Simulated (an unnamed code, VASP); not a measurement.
## TaS2 in two plane-wave programs

One calculation is typed for both programs; each brings its own data sets and cutoff. How far apart do they land? The cell is taken from a series of VASP runs on this material, whose earlier steps may have relaxed, scaled or displaced it; both programs get it as it stands.

Program: the unnamed code. Level of theory: plane waves, with VASP 6.6.1 beside it; single point at PBEsol and band structure at PBEsol, spin-orbit coupling. Results are calculated unless marked as measured.

## (1) Starting point

It takes space group P6_3/mmc (No. 194, hexagonal). The conventional cell has a = 3.296 Å, b = 3.296 Å, c = 12.255 Å, α = 90.00°, β = 90.00°, γ = 120.00°. Nearest to Ta lie 6 S at 2.46 Å. S has 3 Ta at 2.46 Å nearest. Farther neighbours and most contacts between anions are not listed.

## (2) the unnamed code: single point, PBEsol

The unnamed code runs on its default PAW (the set named soft_2) files.

With cell and atoms fixed, the geometry can't cause a difference; cores, projectors, grids and the points listed under the comparison can.

Contents of input.yaml:

```yaml
crystal:
  lattice:
    - [3.2957885858, 0.0, 0.0]
    - [-1.6478942929, 2.8542366408, 0.0]
    - [0.0, 0.0, 12.2546584145]
  atoms:
    - { symbol: Ta, position: [0.0, 0.0, 0.25] }
    - { symbol: Ta, position: [0.0, 0.0, 0.75] }
    - { symbol: S, position: [0.3333333333, 0.6666666667, 0.1228084195] }
    - { symbol: S, position: [0.6666666667, 0.3333333333, 0.6228084195] }
    - { symbol: S, position: [0.3333333333, 0.6666666667, 0.3771915805] }
    - { symbol: S, position: [0.6666666667, 0.3333333333, 0.8771915805] }
hamiltonian:
  xc: pbesol
  pseudopotentials: { kind: paw }
kpoints:
  mp_grid: { grid: [10, 10, 3] }
scf:
  occupations: { method: gaussian, width: 0.05 }
  n_extra_bands: 5
output:
  forces: true
  stress: true
  eigenvalues: true
```

Command:

```
dft run input.yaml --threads 4 --pin off --max-ram 9216MiB --backend cpu --events-out ev --progress --plain --runs-dir out
```

Numbers of over 12 decimals in the logs are rounded to 6 here.

Log:

```text
scf.n_extra_bands = 5 over 25 filled bands (N_el = 50.0): the run solves 30 bands
Engine: dft, x86_64-unknown-linux-gnu
Pseudopotentials: kind: paw
Pseudopotential: Ta, paw, valence charge 13, recommended cutoff 420 eV (normal), Ta.paw
Pseudopotential: S, paw, valence charge 6, recommended cutoff 420 eV (normal), S.paw
Functional definition: PBEsol
  exchange = pbesol_x
  correlation = pbesol_c
Crystal: 6 atoms, lattice volume = 115.279 Å³
Basis set: ecut = 420 eV, 2321 PW (Γ), exchange–correlation on 48×48×180 points (8 copies of the dense FFT grid, shifted against one another)
Bands: 30, of which v1, the nominal top of the filled ones, is band 25 counted from 1 (24 counted from 0)
Symmetry: 24 space group operations
Space group: P63/mmc (ITA 194), of the structure as read, at distance tolerance 4.9e-5 Å
k-points: 28 of 300
Non-local potential: Ta, projectors of the file, l = 0: 3, l = 1: 2, l = 2: 2, l = 3: 1
Non-local potential: S, projectors of the file, l = 0: 2, l = 1: 2, l = 2: 2
PAW form: soft (Blöchl's): semilocal exchange-correlation on the pseudo side does not see the compensation charge
PAW frozen core: Ta, regenerated for the run's functional, and the local potential with it (the file was generated under x = pbe(κ = 0.804, μ = 0.219515), c = pbe(β = 0.066725))
PAW frozen core: S, regenerated for the run's functional, and the local potential with it (the file was generated under x = pbe(κ = 0.804, μ = 0.219515), c = pbe(β = 0.066725))
PAW one-centre angular grid: Ta, 590 points (default); XC on 64 Gauss nodes
PAW one-centre angular grid: S, 110 points (default); XC on 64 Gauss nodes
Initial density: superposition of atomic densities (neutral atoms: chi_scale 0, normalization atom), corrected by the library's trained network
Initial wavefunctions: pseudopotential atomic-orbital guess
Functional: x = pbesol(κ = 0.804, μ = 0.123457), c = pbesol(β = 0.046)
SCF iter   1: F=—  HF=-23159.290995 eV  |F-HF|=—  |Δ(HF+E_count)|=         —  Δρ=6.42e-3  dr2=7.73e-2  ethr=1.77e-3  ⟨swp⟩=6.1  Hψ=3853  notcnv=0
preconditioner: auto → LDOS  [metal: Δε(μ)=0.031 eV  Ē_g=7.970 eV  σ=0.050 eV  W_gap=0.34  n_scr=26 (ndim 8)  ℏωp=20.2 eV  f_vac=0.012  D(μ)=6.73/eV (n_scr^D=66)  β→1.0]
SCF iter   2: F=—  HF=-23159.284766 eV  |F-HF|=—  |Δ(HF+E_count)|=   6.23e-3  Δρ=2.25e-3  dr2=6.28e-3  ethr=1.55e-4  ⟨swp⟩=2.6  Hψ=1556  notcnv=0  defer=19
SCF iter   3: F=—  HF=-23159.284502 eV  |F-HF|=—  |Δ(HF+E_count)|=   2.63e-4  Δρ=9.67e-4  dr2=2.25e-3  ethr=1.26e-5  ⟨swp⟩=2.6  Hψ=1298  notcnv=0  defer=19
SCF iter   4: F=—  HF=-23159.284081 eV  |F-HF|=—  |Δ(HF+E_count)|=   4.21e-4  Δρ=2.74e-4  dr2=1.66e-4  ethr=4.50e-6  ⟨swp⟩=2.1  Hψ=1236  notcnv=0  defer=19
SCF iter   5: F=—  HF=-23159.284063 eV  |F-HF|=—  |Δ(HF+E_count)|=   1.79e-5  Δρ=1.31e-4  dr2=2.19e-5  ethr=3.31e-7  ⟨swp⟩=2.0  Hψ=1210  notcnv=0  defer=19
SCF iter   6: F=—  HF=-23159.284054 eV  |F-HF|=—  |Δ(HF+E_count)|=   8.81e-6  Δρ=3.55e-5  dr2=9.69e-7  ethr=4.38e-8  ⟨swp⟩=2.0  Hψ=1296  notcnv=0  defer=19
SCF iter   7: F=-23159.284055 eV  HF=-23159.284055 eV  |F-HF|=3.64e-12  |Δ(HF+E_count)|=   3.76e-7  Δρ=9.38e-6  dr2=6.54e-8  ethr=2.00e-10  ⟨swp⟩=6.4  Hψ=4104  notcnv=0
SCF 1 converged in 7 iterations: F = -23159.284055 eV  dr2 = 6.54e-8
  greatest PAW one-centre occupation: 1.000 electrons in one spin orbital (limit 2), on the Ta atom at site 1 (counted from 0), in its partial waves of l = 0
SCF converged after 7 iterations
Free energy (F): -23159.284055 eV
Harris-Foulkes:  -23159.284055 eV  (|F-HF|=3.64e-12)
Internal energy: -23159.275639 eV  (E = F + TS)
E sigma→0 (E₀):  -23159.279847 eV
Entropy (-TS):   -0.008416 eV (-1.403 meV/atom)
Fermi energy:    9.595262 eV
--- Per-component energies (eV) ---
  E_band       = -380.974575
  E_kinetic    = 1161.745279
  E_local      = -2920.547507  (includes V_loc(G=0)·N_el)
  E_nonlocal   = 148.752425
  E_hartree    = 1119.568572
  E_xc         = -819.995208
  E_vxc        = -759.074927  (∫ρ·V_xc dr)
  E_paw        = -18882.067417  (= ΣΔE_a)
  E_vpaw       = -250.991325  (= ΣTr[D̂ρ^β])
  E_aug_tail   = 0.000314  (compensation charges beyond the density's cutoff)
  E_ewald      = -2967.407186
  E_core_change = 0.675090  (= ΣΔE_core)
  E_smearing   = -0.008416  (= −TS)
  E_closure    = 0.000000  (closes the sum)
  Σ components = -23159.284055   (vs F -23159.284055, Δ=0.00e0)
--- Forces (eV/Å), atoms counted from 1 ---
  atom   1  Ta    -0.00000000    -0.00000000     0.00000000
  atom   2  Ta    -0.00000000     0.00000000    -0.00000000
  atom   3  S      0.00000000    -0.00000000    -0.03765196
  atom   4  S      0.00000000     0.00000000    -0.03765196
  atom   5  S      0.00000000    -0.00000000     0.03765196
  atom   6  S      0.00000000     0.00000000     0.03765196
  max |Σ_I F_I| component: 1.39e-17 eV/Å
--- Stress (GPa, compression-positive) ---
       -0.281408       0.000000       0.000000
        0.000000      -0.281408      -0.000000
        0.000000      -0.000000      -0.018243
  P = ⅓ Tr σ = -0.1937 GPa (-1.937 kbar)
--- Band table (eV; the first three rows and the last of 28) ---
  k-point 0: bands = [... 21 lower, 8.3452, 8.3452, 9.2730, 10.1448, 11.2495, 12.8348, 12.8348, 12.9738, ... 1 higher]
  k-point 1: bands = [... 21 lower, 8.3381, 8.3381, 8.5263, 10.6546, 11.1060, 12.8525, 12.8525, 12.9099, ... 1 higher]
  k-point 2: bands = [... 21 lower, 8.1283, 8.2943, 9.3197, 10.1000, 10.8561, 12.6742, 12.8409, 12.8473, ... 1 higher]
  k-point 27: bands = [... 21 lower, 6.8816, 7.7514, 7.8799, 10.1491, 10.1501, 12.2491, 12.2868, 13.6153, ... 1 higher]
```

The job ended after 1.1 s (4 threads of Intel Xeon Platinum 8559C (Emerald Rapids), shared host; peak memory 0.57 GiB; 3.6 s of CPU time).

Reading the cycles: dr2 is the Hartree energy of the density residual (eV), the measure of convergence; HF is the Harris–Foulkes estimate of the energy, which meets the free energy F at convergence.

The run ends at a pressure of -0.19 GPa, with forces up to 0.038 eV/Å.

## (3) VASP: single point, PBEsol

The same cell, functional, mesh and smearing now go to VASP, with its own data sets and cutoff.

Lines of VASP's logs that name or quote its potential files are left out.

Contents of INCAR:

```
SYSTEM = TaS2
PREC = Accurate
ENCUT = 400
EDIFF = 1E-06
NELM = 100
ISMEAR = 0
SIGMA = 0.05
LREAL = .FALSE.
ALGO = Normal
GGA = PS
NBANDS = 71
LASPH = .TRUE.
LORBIT = 11
LWAVE = .FALSE.
LCHARG = .FALSE.
KPAR = 4
LOPTICS = .TRUE.
NEDOS = 1500
CSHIFT = 0.1
```

Contents of POSCAR:

```
TaS2
1.0
    3.2957885858      0.0000000000      0.0000000000
   -1.6478942929      2.8542366408      0.0000000000
    0.0000000000      0.0000000000     12.2546584145
Ta S
2 4
Direct
    0.0000000000      0.0000000000      0.2500000000
    0.0000000000      0.0000000000      0.7500000000
    0.3333333333      0.6666666667      0.1228084195
    0.6666666667      0.3333333333      0.6228084195
    0.3333333333      0.6666666667      0.3771915805
    0.6666666667      0.3333333333      0.8771915805
```

Contents of KPOINTS:

```
Automatic mesh
0
Gamma
10 10 3
0 0 0
```

Potentials, in the order of the species: Ta_pv and S (PBE family, release 64).

Command:

```
mpirun -np 4 vasp_std
```

Log:

```text
[banner, memory and clock lines left out]
running    4 mpi-ranks, on    1 nodes
 distrk:  each k-point on    1 cores,    4 groups
 distr:  one band on    1 cores,    1 groups

 POSCAR found type information on POSCAR TaS
 POSCAR found :  2 types and       6 ions
|                                                                             |
|               ----> ADVICE to this user running VASP <----                  |
|                                                                             |
|     You enforced a specific xc type in the INCAR file but a different       |
|     [... a line on the potential file left out ...]
|     I HOPE YOU KNOW WHAT YOU ARE DOING!                                     |
|                                                                             |

 LDA part: xc-table for (Slater+PW92), standard interpolation
 POSCAR, INCAR and KPOINTS ok, starting setup
 FFT: planning ... GRIDC
 FFT: planning ... GRID_SOFT
 FFT: planning ... GRID
 WAVECAR not read
 entering main loop
       N       E                     dE             d eps       ncg     rms          rms(c)
DAV:   1     0.320932927871E+03    0.32093E+03   -0.16493E+04  4040   0.498E+02
DAV:   2    -0.319022121523E+02   -0.35284E+03   -0.33123E+03  4541   0.176E+02
DAV:   3    -0.519094400435E+02   -0.20007E+02   -0.19617E+02  4867   0.426E+01
DAV:   4    -0.520981572801E+02   -0.18872E+00   -0.18857E+00  4752   0.419E+00
DAV:   5    -0.520999996627E+02   -0.18424E-02   -0.18423E-02  4688   0.427E-01    0.286E+01
DAV:   6    -0.495654378164E+02    0.25346E+01   -0.14687E+00  4782   0.692E+00    0.142E+01
DAV:   7    -0.493409562851E+02    0.22448E+00   -0.36014E-01  4235   0.285E+00    0.484E+00
DAV:   8    -0.492948355087E+02    0.46121E-01   -0.20451E-01  4397   0.155E+00    0.119E+00
DAV:   9    -0.492849745523E+02    0.98610E-02   -0.19547E-02  4521   0.584E-01    0.194E-01
DAV:  10    -0.492852883348E+02   -0.31378E-03   -0.42203E-03  4571   0.153E-01    0.243E-01
DAV:  11    -0.492852622700E+02    0.26065E-04   -0.86554E-05  4488   0.350E-02    0.137E-01
DAV:  12    -0.492853116257E+02   -0.49356E-04   -0.75884E-05  4356   0.266E-02    0.352E-02
DAV:  13    -0.492853027562E+02    0.88695E-05   -0.12544E-05  4494   0.156E-02    0.208E-02
DAV:  14    -0.492853027614E+02   -0.51818E-08   -0.20913E-06  4299   0.415E-03
   1 F= -.49285303E+02 E0= -.49281130E+02  d E =-.834549E-02
 optical routines
 imaginary and real dielectric function
 recalculating local potential from charge density
 direction            1
 direction            2
 direction            3
```

Parts of OUTCAR (step 3):

```text
ion  position               nearest neighbor table
   1  0.000  0.000  0.250-   3 2.46   5 2.46   3 2.46   5 2.46   3 2.46   5 2.46
   2  0.000  0.000  0.750-   4 2.46   6 2.46   4 2.46   6 2.46   4 2.46   6 2.46
   3  0.333  0.667  0.123-   1 2.46   1 2.46   1 2.46
   4  0.667  0.333  0.623-   2 2.46   2 2.46   2 2.46
   5  0.333  0.667  0.377-   1 2.46   1 2.46   1 2.46
   6  0.667  0.333  0.877-   2 2.46   2 2.46   2 2.46

  LATTYP: Found a hexagonal cell.
 ALAT       =     3.2957885858
 C/A-ratio  =     3.7182780677

 Subroutine GETGRP returns: Found 24 space group operations
 (whereof 12 operations were pure point group operations)

The static configuration has the point symmetry D_3d.
 The point group associated with its full space group is D_6h.

 Found     28 irreducible k-points:

   k-points           NKPTS =     28   k-points in BZ     NKDIM =     28   number of bands    NBANDS=     71

   dimension x,y,z NGX =    24 NGY =   24 NGZ =   80
   dimension x,y,z NGXF=    48 NGYF=   48 NGZF=  160

   ENCUT  =  400.0 eV  29.40 Ry    5.42 a.u.   5.37  5.37 19.98*2*pi/ulx,y,z

   NELECT =      46.0000    total number of electrons

 k-points in reciprocal lattice and weights: Automatic mesh
   0.00000000  0.00000000  0.00000000       0.003
   0.10000000  0.00000000  0.00000000       0.020
   0.20000000  0.00000000  0.00000000       0.020
   0.30000000  0.00000000  0.00000000       0.020
   0.40000000  0.00000000  0.00000000       0.020
   0.50000000  0.00000000  0.00000000       0.010
   0.10000000  0.10000000  0.00000000       0.020
   0.20000000  0.10000000  0.00000000       0.040
   0.30000000  0.10000000  0.00000000       0.040
[...]
0.40000000  0.20000000  0.33333333       0.040
   0.30000000  0.30000000  0.33333333       0.040

 average (electrostatic) potential at core
       1 -37.7983       2 -37.7983       3 -86.4736       4 -86.4736       5 -86.4736
       6 -86.4736

 E-fermi :   4.6388

 k-point     1 :       0.0000    0.0000    0.0000
  band No.  band energies     occupation
    ...
     18       3.3644      2.00000
     19       3.3644      2.00000
     20       3.3942      2.00000
     21       3.3942      2.00000
     22       4.3125      2.00000
     23       5.1888      0.00000
     24       6.2822      0.00000
     25       7.8885      0.00000
     26       7.8885      0.00000
     27       8.0228      0.00000
    ...

 k-point     2 :       0.1000    0.0000    0.0000
  band No.  band energies     occupation
    ...
     18       2.9068      2.00000
     19       3.1143      2.00000
     20       3.1769      2.00000
     21       3.3406      2.00000
     22       4.3563      2.00000
     23       5.1433      0.00000
     24       5.8915      0.00000
     25       7.7250      0.00000
     26       7.8900      0.00000
     27       7.9044      0.00000
    ...

 k-point     3 :       0.2000    0.0000    0.0000
  band No.  band energies     occupation
    ...
     18       2.6383      2.00000
     19       2.6890      2.00000
     20       2.7139      2.00000
     21       3.0371      2.00000
     22       4.1648      2.00000
     23       4.7790      0.00007
     24       5.1079      0.00000
     25       7.3141      0.00000
     26       7.7214      0.00000
     27       7.9589      0.00000
    ...

  Total       -0.1362865     -0.1362865      0.1006409      0.0000000      0.0000000      0.0000000
  in kB       -1.8941440     -1.8941440      1.3987318      0.0000000      0.0000000      0.0000000
  external PRESSURE =      -0.7965187 kB  Pullay stress =       0.0000000 kB

  energy-cutoff  :      400.00
  volume of cell :      115.28
      direct lattice vectors                 reciprocal lattice vectors
     3.295788586  0.000000000  0.000000000     0.303417520  0.175178187  0.000000000
    -1.647894293  2.854236641  0.000000000     0.000000000  0.350356374  0.000000000
     0.000000000  0.000000000 12.254658414     0.000000000  0.000000000  0.081601622

 POSITION                                       TOTAL-FORCE (eV/Angst)
 -----------------------------------------------------------------------------------
      0.00000      0.00000      3.06366        -0.000000     -0.000000     -0.000000
      0.00000      0.00000      9.19099        -0.000000     -0.000000     -0.000000
     -0.00000      1.90282      1.50498         0.000000      0.000000     -0.059229
      1.64789      0.95141      7.63230        -0.000000      0.000000     -0.059229
     -0.00000      1.90282      4.62235         0.000000     -0.000000      0.059229
      1.64789      0.95141     10.74968        -0.000000      0.000000      0.059229
 -----------------------------------------------------------------------------------
    total drift:                               -0.000000     -0.000000      0.000000

  FREE ENERGIE OF THE ION-ELECTRON SYSTEM (eV)
  ---------------------------------------------------
  free  energy   TOTEN  =       -49.2853027614 eV

  energy  without entropy=      -49.2769572747  energy(sigma->0) =      -49.28113002

 plasma frequency squared (from intraband transitions) (eV^2)
  --------------------------------------------------------------------------------------
      22.618       0.000       0.000
      -0.000      22.618       0.000
      -0.000       0.000       1.247

 total charge
# of ion       s       p       d       tot
------------------------------------------
    1        0.301   6.223   2.340   8.864
    2        0.301   6.223   2.340   8.864
    3        1.347   2.363   0.000   3.710
    4        1.347   2.363   0.000   3.710
    5        1.347   2.363   0.000   3.710
    6        1.347   2.363   0.000   3.710
--------------------------------------------------
tot          5.990  21.897   4.680  32.567

[... 3 further parts left out ...]
```

The intraband (Drude) part is not in this spectrum.

## (4) Side by side

Known differences besides the potentials themselves: the data sets hold 50 valence electrons in the unnamed code (default PAW (the set named soft_2) files) and 46 in VASP; the cutoff is 420 eV in the unnamed code and 400 eV in VASP; the unnamed code makes its cores anew for this functional, VASP keeps those of its PBE data sets. Total energies have different zeros and are not compared.

The two programs side by side:

```csv
quantity,unnamed code,VASP,difference
pressure (GPa),-0.19,-0.08,-0.11
```

Forces (eV/Å; atoms numbered as in POSCAR):

```csv
atom,"unnamed code x, y, z","VASP x, y, z"
Ta1,"0.000, 0.000, 0.000","0.000, 0.000, 0.000"
Ta2,"0.000, 0.000, 0.000","0.000, 0.000, 0.000"
S3,"0.000, 0.000, -0.038","0.000, 0.000, -0.059"
S4,"0.000, 0.000, -0.038","0.000, 0.000, -0.059"
S5,"0.000, 0.000, 0.038","0.000, 0.000, 0.059"
S6,"0.000, 0.000, 0.038","0.000, 0.000, 0.059"
```

The forces differ by 10 meV/Å r.m.s., which is 36.4 % of the r.m.s. force of 0.03 eV/Å (both taken over all components). The unnamed code's pressure holds a Pulay correction of 0.02 GPa; VASP's holds none.

## (5) What the set-up changes

Further runs change the set-up of one program: the unnamed code's method, potentials or start, or VASP's data sets, cutoff or form of LDA. The table gives the unnamed code less VASP for each quantity, since a change that brings one quantity closer may part another.

```csv
run,r.m.s. force difference (meV/Å),pressure (GPa)
as above,10,-0.11
The unnamed code's all-electron LAPW method,10,-0.10
```

The further unnamed-code run took 18 s on 4 threads of Intel Xeon Platinum 8559C (Emerald Rapids), shared host.

(Part 1 of 2 ends here.)

[Lines on the potential files, build, host, timing and source positions are cut from VASP's logs without a mark.]

[Logs are printed without paths, hosts, clocks, repeated set-up lines and the standing remarks that a program may print on its own settings, such as how far it seeks lower states.]

[Hosts, paths, dates, database ids (printed as entryN), source tags and the programs' standing remarks are cut or masked in the printed files.]
